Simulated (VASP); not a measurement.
# YPO4 (YPO4 (I4_1/amd)) (I4_1/amd) in VASP: single point with r2SCAN

Aim: the single point of YPO4 (YPO4 (I4_1/amd)) with r2SCAN.

Program: VASP 6.6.1. These are calculated values, not measurements. Logs are shortened: lines on timing, memory, paths and dates and some standing lists are left out, and cuts for length are marked.

### Step 1. The cell of the first run

Symmetry: I4_1/amd, No. 141, tetragonal system. The conventional cell has a = 6.904 Å, b = 6.904 Å, c = 6.025 Å, α = 90.00°, β = 90.00°, γ = 90.00°. Y (site symmetry -4m2) has 8 O at 2.31 to 2.38 Å and 2 P at 3.01 Å within 3.1 Å. Within 2.1 Å of P (site symmetry -4m2) lie 4 O at 1.54 Å. O (site symmetry m) has 1 P at 1.54 Å within 2.1 Å.

### Step 2. Single point, r2SCAN

POSCAR reads:

```
YPO4
1.0
    0.0000000000      6.9044398412      6.0247951915
    6.9044398412      0.0000000000      6.0247951915
    6.9044398412      6.9044398412      0.0000000000
Y P O
8 8 32
Direct
    0.0000000000      0.0000000000      0.0000000000
    0.2500000000      0.2500000000      0.2500000000
    0.5000000000      0.5000000000      0.5000000000
    0.7500000000      0.7500000000      0.7500000000
    0.1250000000      0.6250000000      0.8750000000
    0.3750000000      0.8750000000      0.1250000000
    0.6250000000      0.1250000000      0.3750000000
    0.8750000000      0.3750000000      0.6250000000
    0.1250000000      0.6250000000      0.3750000000
    0.3750000000      0.8750000000      0.6250000000
    0.6250000000      0.1250000000      0.8750000000
    0.8750000000      0.3750000000      0.1250000000
    0.0000000000      0.0000000000      0.5000000000
    0.2500000000      0.2500000000      0.7500000000
    0.5000000000      0.5000000000      0.0000000000
    0.7500000000      0.7500000000      0.2500000000
    0.0830291793      0.2576766671      0.7423233329
    0.3330291793      0.5076766671      0.9923233329
    0.5830291793      0.7576766671      0.2423233329
    0.8330291793      0.0076766671      0.4923233329
    0.2080291793      0.8826766671      0.7919708207
    0.4580291793      0.1326766671      0.0419708207
    0.7080291793      0.3826766671      0.2919708207
    0.9580291793      0.6326766671      0.5419708207
    0.1326766671      0.4580291793      0.3673233329
    0.3826766671      0.7080291793      0.6173233329
    0.6326766671      0.9580291793      0.8673233329
    0.8826766671      0.2080291793      0.1173233329
    0.0076766671      0.8330291793      0.6669708207
    0.2576766671      0.0830291793      0.9169708207
    0.5076766671      0.3330291793      0.1669708207
    0.7576766671      0.5830291793      0.4169708207
    0.1669708207      0.9923233329      0.3330291793
    0.4169708207      0.2423233329      0.5830291793
    0.6669708207      0.4923233329      0.8330291793
    0.9169708207      0.7423233329      0.0830291793
    0.0419708207      0.3673233329      0.1326766671
    0.2919708207      0.6173233329      0.3826766671
    0.5419708207      0.8673233329      0.6326766671
    0.7919708207      0.1173233329      0.8826766671
    0.1173233329      0.7919708207      0.2080291793
    0.3673233329      0.0419708207      0.4580291793
    0.6173233329      0.2919708207      0.7080291793
    0.8673233329      0.5419708207      0.9580291793
    0.2423233329      0.4169708207      0.7576766671
    0.4923233329      0.6669708207      0.0076766671
    0.7423233329      0.9169708207      0.2576766671
    0.9923233329      0.1669708207      0.5076766671
```

INCAR.step1 reads:

```
SYSTEM = YPO4
PREC = Accurate ; ENCUT = 520
ISMEAR = -1 ; SIGMA = 0.01
LREAL = Auto ; LASPH = .True.
NELM = 80 ; NBANDS = 190
GGA = PE ; ALGO = Normal
EDIFF = 1E-4 ; LWAVE = .True.
LCHARG = .False.
```

INCAR.step2 reads:

```
SYSTEM = YPO4
PREC = Accurate ; ENCUT = 520
EDIFF = 1E-7 ; ISMEAR = -1
SIGMA = 0.01 ; LREAL = Auto
LASPH = .True. ; NELM = 80
ALGO = Normal ; ISIF = 2
LWAVE = .False. ; LCHARG = .True.
METAGGA = R2SCAN ; LMIXTAU = .True.
LELF = .True. ; LVHAR = .True.
NBANDS = 190 ; ISTART = 1
```

KPOINTS reads:

```
regular mesh
0
Gamma
  1 1 1
  0 0 0
```

Potentials or basis: VASP PAW PBE potentials, release 64 (Y_sv, P, O).

The run is started by

```
cat potpaw_PBE.64/Y_sv/POTCAR potpaw_PBE.64/P/POTCAR potpaw_PBE.64/O/POTCAR > POTCAR
cp INCAR.step1 INCAR
mpirun -np 1 vasp_gam > vasp.out
cp INCAR.step2 INCAR
mpirun -np 1 vasp_gam > vasp.out
```

OUTCAR:

```text
SYSTEM = YPO4
   PREC = Accurate
   ENCUT = 520
   EDIFF = 1E-7
   ISMEAR = -1
   LREAL = Auto
   LASPH = .True.
   NELM = 80
   ISIF = 2
   METAGGA = R2SCAN
   ISTART = 1

 ion  position               nearest neighbor table
   1  0.000  0.000  0.000-  21 2.31  28 2.31  40 2.31  41 2.31  36 2.38  17 2.38  30 2.38  47 2.38
                            14 3.01  16 3.01   7 3.77   8 3.77   5 3.77   6 3.77
   2  0.250  0.250  0.250-  22 2.31  25 2.31  37 2.31  42 2.31  33 2.38  18 2.38  31 2.38  48 2.38
                            13 3.01  15 3.01   7 3.77   8 3.77   5 3.77   6 3.77
   3  0.500  0.500  0.500-  23 2.31  26 2.31  38 2.31  43 2.31  34 2.38  19 2.38  32 2.38  45 2.38
                            14 3.01  16 3.01   7 3.77   8 3.77   5 3.77   6 3.77
   4  0.750  0.750  0.750-  24 2.31  27 2.31  39 2.31  44 2.31  35 2.38  20 2.38  29 2.38  46 2.38
                            13 3.01  15 3.01   7 3.77   8 3.77   5 3.77   6 3.77
   5  0.125  0.625  0.875-  18 2.31  29 2.31  36 2.31  45 2.31  26 2.38  37 2.38  44 2.38  21 2.38
                            10 3.01  12 3.01   3 3.77   4 3.77   1 3.77   2 3.77
   6  0.375  0.875  0.125-  19 2.31  30 2.31  33 2.31  46 2.31  27 2.38  38 2.38  41 2.38  22 2.38
                             9 3.01  11 3.01   3 3.77   4 3.77   1 3.77   2 3.77
   7  0.625  0.125  0.375-  20 2.31  31 2.31  34 2.31  47 2.31  28 2.38  39 2.38  42 2.38  23 2.38
                            10 3.01  12 3.01   3 3.77   4 3.77   1 3.77   2 3.77
   8  0.875  0.375  0.625-  17 2.31  32 2.31  35 2.31  48 2.31  25 2.38  40 2.38  43 2.38  24 2.38
                             9 3.01  11 3.01   3 3.77   4 3.77   1 3.77   2 3.77
   9  0.125  0.625  0.375-  24 1.54  25 1.54  38 1.54  41 1.54   6 3.01   8 3.01
[... 46 lines left out ...]
 A1 = (   0.0000000000,  -6.9044398412,  -6.0247951915)
 A2 = (   0.0000000000,   6.9044398412,  -6.0247951915)
 A3 = (   6.9044398412,   0.0000000000,   6.0247951915)

Analysis of symmetry for initial positions (statically):
=====================================================================
 Subroutine PRICEL returns following result:

  LATTYP: Found a body centered tetragonal cell.
 ALAT       =     6.9044398412
 C/A-ratio  =     0.8725972461

  Lattice vectors:

 A1 = (   3.4522199206,   3.4522199206,  -3.0123975958)
 A2 = (  -3.4522199206,  -3.4522199206,  -3.0123975958)
 A3 = (  -3.4522199206,   3.4522199206,   3.0123975958)

   4 primitive cells build up your supercell.

 Routine SETGRP: Setting up the symmetry group for a
 body centered tetragonal supercell.

 Subroutine GETGRP returns: Found 16 space group operations
 (whereof  8 operations were pure point group operations)
 out of a pool of 16 trial point group operations.

The static configuration has the point symmetry D_2d.
 The point group associated with its full space group is D_4h.

Analysis of symmetry for dynamics (positions and initial velocities):
=====================================================================
 Subroutine PRICEL returns following result:

  LATTYP: Found a body centered tetragonal cell.
 ALAT       =     6.9044398412
 C/A-ratio  =     0.8725972461

  Lattice vectors:

 A1 = (   3.4522199206,   3.4522199206,  -3.0123975958)
 A2 = (  -3.4522199206,  -3.4522199206,  -3.0123975958)
 A3 = (  -3.4522199206,   3.4522199206,   3.0123975958)

   4 primitive cells build up your supercell.

 Routine SETGRP: Setting up the symmetry group for a
 body centered tetragonal supercell.

 Subroutine GETGRP returns: Found 16 space group operations
 (whereof  8 operations were pure point group operations)
 out of a pool of 16 trial point group operations.

The dynamic configuration has the point symmetry D_2d.
 The point group associated with its full space group is D_4h.

 Subroutine INISYM returns: Found 16 space group operations
 (whereof  8 operations are pure point group operations),
 and found     4 'primitive' translations

----------------------------------------------------------------------------------------

                                     Primitive cell

  volume of cell :     143.6049

  direct lattice vectors                    reciprocal lattice vectors
[... 27 lines left out ...]
                 5          17
                 6          21
                 7          28
                 8          30
                 9          36
                10          40
                11          41
                12          47

----------------------------------------------------------------------------------------

 KPOINTS: regular mesh

Automatic generation of k-mesh.
 Grid dimensions read from file:
 generate k-points for:    1    1    1

 Generating k-lattice:

  Cartesian coordinates                     Fractional coordinates (reciprocal lattice)
    -0.072417171  0.072417171  0.082990373     1.000000000  0.000000000  0.000000000
     0.072417171 -0.072417171  0.082990373     0.000000000  1.000000000  0.000000000
     0.072417171  0.072417171 -0.082990373    -0.000000000 -0.000000000  1.000000000

  Length of vectors
     0.131817659  0.131817659  0.131817659

  Shift w.r.t. Gamma in fractional coordinates (k-lattice)
     0.000000000  0.000000000  0.000000000

 Subroutine IBZKPT returns following result:
 ===========================================

 Found      1 irreducible k-points:

 Following reciprocal coordinates:
            Coordinates               Weight
  0.000000  0.000000  0.000000      1.000000
   k-points           NKPTS =      1   k-points in BZ     NKDIM =      1   number of bands    NBANDS=    190
   number of dos      NEDOS =    301   number of ions     NIONS =     48
   total plane-waves  NPLWV = 392000
   dimension x,y,z NGX =    70 NGY =   70 NGZ =   80
   dimension x,y,z NGXF=   140 NGYF=  140 NGZF=  160
   ions per type =               8   8  32
   NGX,Y,Z   is equivalent  to a cutoff of  12.70, 12.70, 13.62 a.u.
   NGXF,Y,Z  is equivalent  to a cutoff of  25.40, 25.40, 27.24 a.u.
 SYSTEM =  YPO4
   PREC   = accura    normal or accurate (medium, high low for compatibility)
   ISTART =      1    job   : 0-new  1-cont  2-samecut
   ICHARG =      0    charge: 1-file 2-atom 10-const
   ISPIN  =      1    spin polarized calculation?
   LNONCOLLINEAR =      F non collinear calculations
   LSORBIT =      F    spin-orbit coupling
   LASPH  =      T    aspherical Exc in radial PAW
   ENCUT  =  520.0 eV  38.22 Ry    6.18 a.u.  17.04 17.04 18.16*2*pi/ulx,y,z
   NELM   =     80;   NELMIN=  2; NELMDL=  0     # of ELM steps
   EDIFF  = 0.1E-06   stopping-criterion for ELM
   LREAL  =      T    real-space projection
   EDIFFG = 0.1E-05   stopping-criterion for IOM
   NSW    =      0    number of steps for IOM
   IBRION =     -1    ionic relax: 0-MD 1-quasi-New 2-CG
   NFREE  =      0    steps in history (QN), initial steepest desc. (CG)
   ISIF   =      2    stress and relaxation
   ISYM   =      2    0-nonsym 1-usesym 2-fastsym
   POTIM  = 0.5000    time-step for ionic-motion
   TEBEG  =    0.0;   TEEND  =   0.0 temperature during run
   PSTRESS=    0.0 pullay stress
   NELECT =     320.0000    total number of electrons
   NUPDOWN=      -1.0000    fix difference up-down
   EMIN   =  10.00;   EMAX   =-10.00  energy-range for DOS
   EFERMI =   0.00;   METHOD = LEGACY
   ISMEAR =    -1;   SIGMA  =   0.01  broadening in eV -4-tet -1-fermi 0-gaus
   EFERMI_NEDOS =   21; number of points for ismear=-14 and -15
   IALGO  =     38    algorithm
   IMIX   =      4    mixing-type and parameters
     AMIX     =   0.40;   BMIX     =  1.00
     AMIX_MAG =   1.60;   BMIX_MAG =  1.00
  volume/ion in A,a.u.               =      11.97        80.76
  Fermi-wavevector in a.u.,A,eV,Ry     =   1.347044  2.545544 24.688144  1.814527
  Thomas-Fermi vector in A             =   2.474827
   LORBIT       =      0    0 simple, 1 ext, 2 COOP (PROOUT), +10 PAW based schemes
   METAGGA = R2SCAN    functional components
   LHFCALC =     F    Hartree Fock is set to
   AEXX    =    0.0000 exact exchange contribution
   IVDW    =     0    specifies the selected vdW correction
   LEPSILON=     F    determine dielectric tensor
   LRPA    =     F    only Hartree local field effects (RPA)
 non-spin polarized calculation
  energy-cutoff  :      520.00
  volume of cell :      574.42
 maximum number of plane-waves:      7698
 NGX is ok and might be reduce to    70
   NGX = 35   NGY = 35   NGZ = 37

 number of electron     320.0000028 magnetization

 Free energy of the ion-electron system (eV)
  ---------------------------------------------------
  ext. energy  EPLUGINS =         0.00000000
  ---------------------------------------------------
  free energy    TOTEN  =      -585.44314932 eV

  energy without entropy =     -585.44314932  energy(sigma->0) =     -585.44314932

 E-fermi :   2.2634     XC(G=0): -11.0528

 val. band max:        1.8720956758   @ k =   0.0000   0.0000   0.0000
 cond. band min:       8.6819197911   @ k =   0.0000   0.0000   0.0000
 fundamental gap:      6.8098241153
 Fermi energy:         2.2634290110

 k-point     1 :       0.0000    0.0000    0.0000
  band No.  band energies     occupation
      1     -39.1755      2.00000
      2     -39.1573      2.00000
      3     -39.1573      2.00000
      4     -39.1572      2.00000
      5     -39.1572      2.00000
      6     -39.1572      2.00000
[... 164 lines left out ...]
    171       9.7673      0.00000
    172       9.7673      0.00000
 [bands above 172 left out]

------------------------ aborting loop because EDIFF is reached ----------------------------------------

  FORCE on cell =-STRESS in cart. coord.  units (eV):
  Direction    XX          YY          ZZ          XY          YZ          ZX
  --------------------------------------------------------------------------------------
  -------------------------------------------------------------------------------------
  Total       -4.1823564     -4.1823564     -1.8566958      0.0000000      0.0000000      0.0000000
  in kB      -11.6654752    -11.6654752     -5.1787166      0.0000000      0.0000000      0.0000000
  external PRESSURE =      -9.5032223 kB  Pullay stress =       0.0000000 kB

 VOLUME and BASIS-vectors are now :
 -----------------------------------------------------------------------------
  energy-cutoff  :      520.00
  volume of cell :      574.42
      direct lattice vectors                 reciprocal lattice vectors
     0.000000000  6.904439841  6.024795191    -0.072417171  0.072417171  0.082990373
     6.904439841  0.000000000  6.024795191     0.072417171 -0.072417171  0.082990373
     6.904439841  6.904439841  0.000000000     0.072417171  0.072417171 -0.082990373

 POSITION                                       TOTAL-FORCE (eV/Angst)
 -----------------------------------------------------------------------------------
      0.00000      0.00000      0.00000        -0.000000     -0.000000     -0.000000
      3.45222      3.45222      3.01240        -0.000000     -0.000000     -0.000000
      6.90444      6.90444      6.02480        -0.000000     -0.000000     -0.000000
     10.35666     10.35666      9.03719        -0.000000     -0.000000     -0.000000
     10.35666      6.90444      4.51860        -0.000000     -0.000000     -0.000000
      6.90444      3.45222      7.53099        -0.000000     -0.000000     -0.000000
[... 40 lines left out ...]
      8.11028      6.90444      9.99691        -0.114585     -0.000000     -0.080270
      4.65806     10.35666      6.98451        -0.114585     -0.000000     -0.080270
 -----------------------------------------------------------------------------------
    total drift:                               -0.000011      0.000011      0.000000

  FREE ENERGIE OF THE ION-ELECTRON SYSTEM (eV)
  ---------------------------------------------------
  free  energy   TOTEN  =      -585.4431493160 eV

  energy  without entropy=     -585.4431493160  energy(sigma->0) =     -585.44314932
```

It took 13 min on 1 thread of Intel Xeon 6975P-C (Granite Rapids), shared host; peak memory 0.91 GiB.

What came out:

- Free energy: -585.4431 eV
- Pressure: -1.0 GPa
- Largest force: 0.140 eV/Å
- Band gap on the k mesh: 6.81 eV

Forces in eV/Å, atoms in the order of the input:
```
Y    0.000  0.000  0.000
Y    0.000  0.000  0.000
Y    0.000  0.000  0.000
Y    0.000  0.000  0.000
Y    0.000  0.000  0.000
Y    0.000  0.000  0.000
Y    0.000  0.000  0.000
Y    0.000  0.000  0.000
P    0.000  0.000  0.000
P    0.000  0.000  0.000
P    0.000  0.000  0.000
P    0.000  0.000  0.000
P    0.000  0.000  0.000
P    0.000  0.000  0.000
P    0.000  0.000  0.000
P    0.000  0.000  0.000
O    0.000  0.115  0.080
O    0.000  0.115  0.080
O    0.000  0.115  0.080
O    0.000  0.115  0.080
O   -0.115  0.000  0.080
O   -0.115  0.000  0.080
O   -0.115  0.000  0.080
O   -0.115  0.000  0.080
O    0.115  0.000  0.080
O    0.115  0.000  0.080
O    0.115  0.000  0.080
O    0.115  0.000  0.080
O    0.000 -0.115  0.080
O    0.000 -0.115  0.080
O    0.000 -0.115  0.080
O    0.000 -0.115  0.080
O    0.115  0.000 -0.080
O    0.115  0.000 -0.080
O    0.115  0.000 -0.080
O    0.115  0.000 -0.080
O    0.000 -0.115 -0.080
O    0.000 -0.115 -0.080
O    0.000 -0.115 -0.080
O    0.000 -0.115 -0.080
O    0.000  0.115 -0.080
O    0.000  0.115 -0.080
O    0.000  0.115 -0.080
O    0.000  0.115 -0.080
O   -0.115  0.000 -0.080
O   -0.115  0.000 -0.080
O   -0.115  0.000 -0.080
O   -0.115  0.000 -0.080
```

Stress tensor (GPa, compression positive):
```
-1.17  0.00  0.00
 0.00 -1.17  0.00
 0.00  0.00 -0.52
```

Caveat: the k points lie up to 0.83 Å⁻¹ apart; the PAW data sets were made with another functional, which shifts forces and pressure a little. r2SCAN opens gaps a little over a GGA but as a rule still falls short of measured ones.
